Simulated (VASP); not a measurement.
# NbSi: pressure against volume, fitted and tested on a withheld row

System: NbSi, 1 Nb and 1 Si in the cell, space group Fm-3m. It takes the structure of COD entry 1010654, TaC (space group 225 there), with all of its atoms replaced by other elements, volume scaled by an estimate. From the study “NbSi with PW91: from relaxation to properties”.

Method: PW91; plane waves and PAW (Nb_sv, Si); invented cell; PW91; plane waves and PAW (Nb_sv, Si); invented cell (VASP 6.6.1). Settings shared by all rows: PAW datasets (Nb_sv, Si), PAW release PBE 64, 9×9×9 k-mesh, ENCUT 400 eV, ISMEAR -1, SIGMA 0.05 eV. Spin-orbit coupling is left out; it would split some degenerate bands. The k-sampling is coarse for a metal, so the Fermi level, pressures and the shape of the cell carry errors. With an odd electron count and no spin the cell is a metal by construction. All values are for a static lattice at zero temperature.

Each row is one run; the cell is scaled evenly and the fractional positions agree within 0.0002.

The table, with one value held back:

| volume (Å³/atom) | pressure (GPa) |
| --- | --- |
| 16.037 | 10.52 |
| 16.378 | 6.68 |
| 16.719 | 3.16 |
| 17.061 | -0.01 |
| 17.402 | -2.88 |
| 17.743 | ? |
| 18.084 | -7.76 |

**Question.** What pressure should the row at volume = 17.743 Å³/atom hold? Fit a suitable law to the other rows.

**Law.** The bulk modulus is B = −dP/d ln V, and it changes with volume, so the pressure is fitted as a parabola in u = ln(V/17.061). In symbols, P = c0 + c1 u + c2 u², with pressure in GPa.

**Fit.** Least squares on 6 rows gives c0 = -0.01439, c1 = -151.035 and c2 = 309.79.

| volume (Å³/atom) | u | computed | fit | computed − fit |
| --- | --- | --- | --- | --- |
| 16.037 | -0.061897 | 10.52 | 10.521 | -0.001 |
| 16.378 | -0.040856 | 6.68 | 6.673 | 0.007 |
| 16.719 | -0.020249 | 3.16 | 3.171 | -0.011 |
| 17.061 | 0 | -0.01 | -0.014 | 0.004 |
| 17.402 | 0.01979 | -2.88 | -2.882 | 0.002 |
| 18.084 | 0.058232 | -7.76 | -7.759 | -0.001 |

At V = 17.061, where u = 0, the slope gives B = −dP/d ln V = 151 GPa. The fit crosses zero pressure at u = -9.5e-5, V = 17.06 Å³/atom.

**Prediction.** At volume = 17.743 Å³/atom, u = 0.039196, so the law predicts -5.458 GPa. The computed value is -5.42 GPa, 0.038 above the prediction (0.7 % of it). The row lies between fitted rows, so this is an interpolation. The miss is 6.8 times the rms residual of the fit, 0.006.

Wall times in the study that this comes from, which may hold more runs than are used here (VASP, SCF, PW91, NbSi, 2 atoms, k-mesh 9×9×9, cutoff 400 eV): 7 runs, 5.8 to 10 s each, on 1 MPI rank of Intel Xeon Platinum 8488C (Sapphire Rapids), shared host.

[Hosts, paths, dates, database ids (printed as entryN), source tags and the programs' standing remarks are cut or masked in the printed files.]

[A measured line is paired with the nearest computed mode of its activity, which favours agreement.]

[In band tables of VASP the shares of atoms and orbitals are scaled to a sum of 1 inside the atoms' spheres.]
